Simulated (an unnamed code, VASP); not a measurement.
**Cross-check of AlH3 (Pnnm (measured, COD) AlH3, size series) between VASP and the unnamed code**

Aim: how closely do two programs agree when they are given the same cell, functional and k mesh? Of the first pair: The structure shown is the start of the unnamed-code relaxation below; VASP solves that cell, so the two are compared at the walk's first step.

Main program and level: unnamed code; plane waves, with VASP 6.6.1 beside it; PBEsol.

## Step 1: The starting structure

The cell holds 192 atoms: 48 Al and 144 H. Cell: a = 11.023 Å, b = 15.004 Å, c = 11.789 Å, α = 90.0°, β = 90.0°, γ = 90.0°. It derives from AlH3 (Pnnm (measured, COD)), repeated 2×2×2. As first built, before any earlier steps moved the atoms or strained the cell (in the runner's words): Pnnm (measured, COD) AlH3 (cell 5.381, 7.356, 5.775, 90, 90, 90), 2 x 2 x 2 conventional cells; ideal positions.

## Step 2: unnamed code: relaxation, PBEsol

The unnamed code runs on its default PAW (the set named soft_2) files.

The two programs are compared at the cell with which this relaxation starts, whose forces are those of its first step.

Contents of input.yaml:

```yaml
crystal:
  lattice:
    - [11.0228, 0.0, 0.0]
    - [0.0, 15.00377, 0.0]
    - [0.0, 0.0, 11.78926]
  atoms:
    - { symbol: Al, position: [0.0, 0.0, 0.25] }
    - { symbol: Al, position: [0.25, 0.25, 0.0] }
    - { symbol: Al, position: [0.39468, 0.04307, 0.0] }
    - { symbol: Al, position: [0.10532, 0.45693, 0.0] }
    - { symbol: Al, position: [0.35532, 0.29307, 0.25] }
    - { symbol: Al, position: [0.14468, 0.20693, 0.25] }
    - { symbol: H, position: [0.0, 0.25, 0.25] }
    - { symbol: H, position: [0.25, 0.0, 0.0] }
    - { symbol: H, position: [0.39858, 0.04383, 0.14955] }
    - { symbol: H, position: [0.10142, 0.45617, 0.14955] }
    - { symbol: H, position: [0.35142, 0.29383, 0.10045] }
    - { symbol: H, position: [0.14858, 0.20617, 0.10045] }
    - { symbol: H, position: [0.10142, 0.45617, 0.35045] }
    - { symbol: H, position: [0.39858, 0.04383, 0.35045] }
    - { symbol: H, position: [0.14858, 0.20617, 0.39955] }
    - { symbol: H, position: [0.35142, 0.29383, 0.39955] }
    - { symbol: H, position: [0.05064, 0.07006, 0.0] }
    - { symbol: H, position: [0.44936, 0.42994, 0.0] }
    - { symbol: H, position: [0.19936, 0.32006, 0.25] }
    - { symbol: H, position: [0.30064, 0.17994, 0.25] }
    - { symbol: H, position: [0.33977, 0.1517, 0.0] }
    - { symbol: H, position: [0.16023, 0.3483, 0.0] }
    - { symbol: H, position: [0.41023, 0.4017, 0.25] }
    - { symbol: H, position: [0.08977, 0.0983, 0.25] }
    - { symbol: Al, position: [0.0, 0.0, 0.75] }
    - { symbol: Al, position: [0.25, 0.25, 0.5] }
    - { symbol: Al, position: [0.39468, 0.04307, 0.5] }
    - { symbol: Al, position: [0.10532, 0.45693, 0.5] }
    - { symbol: Al, position: [0.35532, 0.29307, 0.75] }
    - { symbol: Al, position: [0.14468, 0.20693, 0.75] }
[... 156 atom lines left out ...]
    - { symbol: H, position: [0.69936, 0.82006, 0.75] }
    - { symbol: H, position: [0.80064, 0.67994, 0.75] }
    - { symbol: H, position: [0.83977, 0.6517, 0.5] }
    - { symbol: H, position: [0.66023, 0.8483, 0.5] }
    - { symbol: H, position: [0.91023, 0.9017, 0.75] }
    - { symbol: H, position: [0.58977, 0.5983, 0.75] }
kpoints:
  mp_grid: { grid: [1, 1, 1] }
hamiltonian:
  xc: pbesol
scf:
  occupations: { method: fermi_dirac, width: 0.025 }
output:
  forces: true
  eigenvalues: true
  stress: true
relax:
  f_tol: 0.05
  max_steps: 70
```

Run with:

```bash
> dft run input.yaml --threads 4 --pin off --max-ram 8192MiB --backend cpu --events-out ev --progress --plain --runs-dir out
```

Numbers of over 12 decimals in the logs are rounded to 6 here.

What it wrote:

```text
Warning: output.stress: scf.convergence.dr2_threshold = 1e-7 eV (the SCF's general default) is looser than the 1.08e-8 eV advised for a printed stress (1e-10 eV for each atom of the cell: 192, of which 108 are counted). What an SCF threshold leaves in a stress goes as its square root, and in the free energy as the threshold itself, and one threshold admits the most on a small cell: [figures from the program's tests c [...]
Engine: dft, x86_64-unknown-linux-gnu
Pseudopotentials: kind: paw
Pseudopotential: Al, paw, valence charge 3, recommended cutoff 420 eV (normal), Al.paw
Pseudopotential: H, paw, valence charge 1, recommended cutoff 420 eV (normal), H.paw
Functional definition: PBEsol
  exchange = pbesol_x
  correlation = pbesol_c
Crystal: 192 atoms, lattice volume = 1949.750 Å³
Basis set: ecut = 420 eV, 38109 PW (Γ), exchange–correlation on 150×216×160 points (8 copies of the dense FFT grid, shifted against one another)
Bands: 336, of which v1, the nominal top of the filled ones, is band 144 counted from 1 (143 counted from 0)
Symmetry: 64 space group operations
Space group: Pnnm (ITA 58), of the structure as read, at distance tolerance 1.2e-4 Å
k-points: 1
Non-local potential: Al, projectors of the file, l = 0: 2, l = 1: 2, l = 2: 1
Non-local potential: H, projectors of the file, l = 0: 2, l = 1: 1
PAW form: soft (Blöchl's): semilocal exchange-correlation on the pseudo side does not see the compensation charge
PAW frozen core: Al, regenerated for the run's functional, and the local potential with it (the file was generated under x = pbe(κ = 0.804, μ = 0.219515), c = pbe(β = 0.066725))
PAW one-centre angular grid: Al, 110 points (default); XC on 64 Gauss nodes
PAW one-centre angular grid: H, 110 points (default); XC on 64 Gauss nodes
Initial density: superposition of atomic densities (neutral atoms: chi_scale 0, normalization atom), corrected by the library's trained network
Initial wavefunctions: pseudopotential atomic-orbital guess
Functional: x = pbesol(κ = 0.804, μ = 0.123457), c = pbesol(β = 0.046)
SCF iter   1: F=—  HF=-27426.962229 eV  |F-HF|=—  |Δ(HF+E_count)|=         —  Δρ=7.55e-3  dr2=8.90e-1  ethr=1.77e-3  ⟨swp⟩=6.0  Hψ=1681  notcnv=0  defer=75
preconditioner: auto → Resta (q_TF=auto, 1.984 Å⁻¹)  ε∞=2.8  [insulator: Δε(μ)=2.876 eV  Ē_g=10.573 eV  σ=0.025 eV  W_gap=1.00  n_scr=248 (ndim 8)  ℏωp=14.3 eV  f_vac=0.009  D(μ)=0.00/eV (n_scr^D=0)  ε∞_Penn≈2.8]
SCF iter   2: F=—  HF=-27426.718628 eV  |F-HF|=—  |Δ(HF+E_count)|=   2.44e-1  Δρ=3.25e-3  dr2=1.72e-1  ethr=3.09e-4  ⟨swp⟩=2.0  Hψ=389  notcnv=0  defer=137
SCF iter   3: F=—  HF=-27426.669505 eV  |F-HF|=—  |Δ(HF+E_count)|=   4.91e-2  Δρ=2.99e-4  dr2=2.07e-3  ethr=5.97e-5  ⟨swp⟩=2.0  Hψ=253  notcnv=0  defer=188
SCF iter   4: F=—  HF=-27426.667388 eV  |F-HF|=—  |Δ(HF+E_count)|=   2.12e-3  Δρ=6.73e-5  dr2=9.68e-5  ethr=7.20e-7  ⟨swp⟩=2.0  Hψ=275  notcnv=0  defer=188
SCF iter   5: F=—  HF=-27426.667503 eV  |F-HF|=—  |Δ(HF+E_count)|=   1.15e-4  Δρ=1.34e-5  dr2=4.63e-6  ethr=2.17e-8  ⟨swp⟩=18.0  Hψ=3330  notcnv=0
SCF iter   6: F=-27426.667516 eV  HF=-27426.667516 eV  |F-HF|=2.00e-7  |Δ(HF+E_count)|=   1.28e-5  Δρ=2.71e-6  dr2=1.37e-7  ethr=1.61e-9  ⟨swp⟩=3.0  Hψ=1186  notcnv=0
SCF 1 converged in 6 iterations: F = -27426.667516 eV  dr2 = 1.37e-7
  greatest PAW one-centre occupation: 0.390 electrons in one spin orbital (limit 2), on the Al atom at site 173 (counted from 0), in its partial waves of l = 0
relax step   1: F+E_penalty+E_count = -27426.66751637 eV  Δ(F+E_penalty+E_count) = +0.000e0 eV  max|allowed force component| = 1.926e-1 eV/Å  Δτ_max = 0.0000 Å  (6 SCF iters, dr2 threshold 6.25e-5 eV, accepted)
Initial density: handed on by an earlier stage of this run
Initial wavefunctions: those handed on with the density
iter 1 solved again at ethr=1.20e-4 eV; its pass at ethr=3.10e-3 eV (dr2=3.45e-1 eV) is discarded
SCF iter   1: F=—  HF=-27427.150377 eV  |F-HF|=—  |Δ(HF+E_count)|=         —  Δρ=4.44e-3  dr2=3.62e-1  ethr=1.20e-4  ⟨swp⟩=1.0  Hψ=786  notcnv=0  defer=188
[...]
- { symbol: Al, position: [0.105123, 0.957780, 0.5] }
    - { symbol: Al, position: [0.355123, 0.792220, 0.750000] }
    - { symbol: Al, position: [0.144877, 0.707780, 0.750000] }
    - { symbol: H, position: [-1.9467075513579945e-19, 0.75, 0.750000] }
    - { symbol: H, position: [0.25, 0.5, 0.5] }
    - { symbol: H, position: [0.401227, 0.541594, 0.648146] }
    - { symbol: H, position: [0.098773, 0.958406, 0.648146] }
    - { symbol: H, position: [0.348773, 0.791594, 0.601854] }
    - { symbol: H, position: [0.151227, 0.708406, 0.601854] }
    - { symbol: H, position: [0.098773, 0.958406, 0.851854] }
    - { symbol: H, position: [0.401227, 0.541594, 0.851854] }
    - { symbol: H, position: [0.151227, 0.708406, 0.898146] }
    - { symbol: H, position: [0.348773, 0.791594, 0.898146] }
    - { symbol: H, position: [0.048938, 0.568773, 0.5] }
    - { symbol: H, position: [0.451062, 0.931227, 0.5] }
    - { symbol: H, position: [0.201062, 0.818773, 0.750000] }
    - { symbol: H, position: [0.298938, 0.681227, 0.750000] }
    - { symbol: H, position: [0.336907, 0.649885, 0.5] }
    - { symbol: H, position: [0.163093, 0.850115, 0.5] }
    - { symbol: H, position: [0.413093, 0.899885, 0.750000] }
    - { symbol: H, position: [0.086907, 0.600115, 0.750000] }
    - { symbol: Al, position: [0.5, 0, 0.25] }
    - { symbol: Al, position: [0.750000, 0.25, 0] }
    - { symbol: Al, position: [0.894877, 0.042220, 0] }
    - { symbol: Al, position: [0.605123, 0.457780, 0] }
    - { symbol: Al, position: [0.855123, 0.292220, 0.25] }
    - { symbol: Al, position: [0.644877, 0.207780, 0.25] }
    - { symbol: H, position: [0.5, 0.25, 0.25] }
    - { symbol: H, position: [0.750000, 0, 0] }
    - { symbol: H, position: [0.901227, 0.041594, 0.148146] }
    - { symbol: H, position: [0.598773, 0.458406, 0.148146] }
    - { symbol: H, position: [0.848773, 0.291594, 0.101854] }
    - { symbol: H, position: [0.651227, 0.208406, 0.101854] }
[...]
- { symbol: Al, position: [0.5, 0, 0.750000] }
    - { symbol: Al, position: [0.750000, 0.25, 0.5] }
    - { symbol: Al, position: [0.894877, 0.042220, 0.5] }
    - { symbol: Al, position: [0.605123, 0.457780, 0.5] }
    - { symbol: Al, position: [0.855123, 0.292220, 0.750000] }
    - { symbol: Al, position: [0.644877, 0.207780, 0.750000] }
[...]
- { symbol: Al, position: [0.5, 0.5, 0.25] }
    - { symbol: Al, position: [0.750000, 0.75, 0] }
    - { symbol: Al, position: [0.894877, 0.542220, 0] }
    - { symbol: Al, position: [0.605123, 0.957780, 0] }
    - { symbol: Al, position: [0.855123, 0.792220, 0.25] }
    - { symbol: Al, position: [0.644877, 0.707780, 0.25] }
[...]
- { symbol: Al, position: [0.5, 0.5, 0.750000] }
    - { symbol: Al, position: [0.750000, 0.75, 0.5] }
    - { symbol: Al, position: [0.894877, 0.542220, 0.5] }
    - { symbol: Al, position: [0.605123, 0.957780, 0.5] }
    - { symbol: Al, position: [0.855123, 0.792220, 0.750000] }
    - { symbol: Al, position: [0.644877, 0.707780, 0.750000] }
[...]
- { symbol: H, position: [0.548938, 0.568773, 0.5] }
    - { symbol: H, position: [0.951062, 0.931227, 0.5] }
    - { symbol: H, position: [0.701062, 0.818773, 0.750000] }
    - { symbol: H, position: [0.798938, 0.681227, 0.750000] }
    - { symbol: H, position: [0.836907, 0.649885, 0.5] }
    - { symbol: H, position: [0.663093, 0.850115, 0.5] }
    - { symbol: H, position: [0.913093, 0.899885, 0.750000] }
    - { symbol: H, position: [0.586907, 0.600115, 0.750000] }
```

Elapsed: 18 s, on 4 threads of AMD EPYC 9R45 (Zen 5), shared host; peak memory 2.1 GiB.

Reading the cycles: dr2 is the Hartree energy of the density residual (eV), the measure of convergence; HF is the Harris–Foulkes estimate of the energy, which meets the free energy F at convergence.

## Step 3: VASP: single point, PBEsol, start cell, pair 1

The same cell, functional, mesh and smearing now go to VASP, with its own data sets.

Lines of VASP's logs that name or quote its potential files are left out.

Contents of INCAR:

```
SYSTEM = AlH3
PREC = Accurate
ENCUT = 400
EDIFF = 1E-06
NELM = 120
ISMEAR = -1
SIGMA = 0.025
LREAL = Auto
ALGO = Normal
GGA = PS
NBANDS = 278
LORBIT = 11
LWAVE = .FALSE.
LCHARG = .FALSE.
ISIF = 2
LASPH = .TRUE.
GGA_COMPAT = .FALSE.
EFERMI = MIDGAP
SYMPREC = 1E-04
```

Contents of POSCAR:

```
AlH3
1.0
   11.0228000000      0.0000000000      0.0000000000
    0.0000000000     15.0037700000      0.0000000000
    0.0000000000      0.0000000000     11.7892600000
Al H
48 144
Direct
    0.0000000000      0.0000000000      0.2499987277
    0.2500000000      0.2499971674      0.0000000000
    0.3946819320      0.0430691753      0.0000000000
    0.1053180680      0.4569318245      0.0000000000
    0.3553180680      0.2930730077      0.2499987277
    0.1446819320      0.2069279921      0.2499987277
    0.0000000000      0.0000000000      0.7499961830
    0.2500000000      0.2499971674      0.4999974553
    0.3946819320      0.0430691753      0.4999974553
    0.1053180680      0.4569318245      0.4999974553
    0.3553180680      0.2930730077      0.7499961830
    0.1446819320      0.2069279921      0.7499961830
    0.0000000000      0.5000009997      0.2499987277
    0.2500000000      0.7499981671      0.0000000000
    0.3946819320      0.5430701750      0.0000000000
    0.1053180680      0.9569328242      0.0000000000
    0.3553180680      0.7930673424      0.2499987277
    0.1446819320      0.7069289918      0.2499987277
    0.0000000000      0.5000009997      0.7499961830
    0.2500000000      0.7499981671      0.4999974553
    0.3946819320      0.5430701750      0.4999974553
    0.1053180680      0.9569328242      0.4999974553
    0.3553180680      0.7930673424      0.7499961830
    0.1446819320      0.7069289918      0.7499961830
    0.5000000000      0.0000000000      0.2499987277
    0.7500000000      0.2499971674      0.0000000000
    0.8946819320      0.0430691753      0.0000000000
    0.6053180680      0.4569318245      0.0000000000
    0.8553180680      0.2930730077      0.2499987277
    0.6446819320      0.2069279921      0.2499987277
[... 156 atom lines left out ...]
    0.6993595094      0.8200605581      0.7499961830
    0.8006404906      0.6799424411      0.7499961830
    0.8397684799      0.6517028720      0.4999974553
    0.6602315201      0.8483001272      0.4999974553
    0.9102315201      0.9017000394      0.7499961830
    0.5897684799      0.5983029599      0.7499961830
```

Contents of KPOINTS:

```
Automatic mesh
0
Gamma
1 1 1
0 0 0
```

Potentials, in the order of the species: Al and H (PBE family, release 64).

Run with:

```bash
> export OMP_NUM_THREADS=4
> mpirun -np 1 vasp_gam
```

What it wrote:

```text
[banner, memory and clock lines left out]
running    1 mpi-ranks, on    1 nodes
[...]
Offloading initialized ...    1 GPUs detected
[...]
|                                                                             |
|               ----> ADVICE to this user running VASP <----                  |
|                                                                             |
|     You enforced a specific xc type in the INCAR file but a different       |
|     [... a line on the potential file left out ...]
|     I HOPE YOU KNOW WHAT YOU ARE DOING!                                     |
|                                                                             |

 LDA part: xc-table for (Slater+PW92), standard interpolation
 POSCAR, INCAR and KPOINTS ok, starting setup
[...]
WARNING: random wavefunctions but no delay for mixing, default for NELMDL
 entering main loop
       N       E                     dE             d eps       ncg     rms          rms(c)
DAV:   1     0.823776340322E+03    0.82378E+03   -0.96660E+04   556   0.715E+02
DAV:   2    -0.498263961744E+03   -0.13220E+04   -0.11427E+04   856   0.149E+02
DAV:   3    -0.693090210918E+03   -0.19483E+03   -0.19049E+03   680   0.506E+01
DAV:   4    -0.698661892575E+03   -0.55717E+01   -0.55625E+01   656   0.934E+00
[...]
DAV:  13    -0.665914587687E+03   -0.20644E-04   -0.42328E-05   688   0.105E-02    0.868E-03
DAV:  14    -0.665914591605E+03   -0.39179E-05   -0.10915E-05   608   0.498E-03    0.308E-03
DAV:  15    -0.665914591888E+03   -0.28268E-06   -0.18281E-06   576   0.205E-03
   1 F= -.66591459E+03 E0= -.66591459E+03  d E =0.000000E+00
```

[end of part 1 of 2]

[Lines on the potential files, build, host, timing and source positions are cut from VASP's logs without a mark.]

[Logs are printed without paths, hosts, clocks, repeated set-up lines and the standing remarks that a program may print on its own settings, such as how far it seeks lower states.]

[Hosts, paths, dates, database ids (printed as entryN), source tags and the programs' standing remarks are cut or masked in the printed files.]

[VASP runs that did not converge can be left out without a line of their own.]
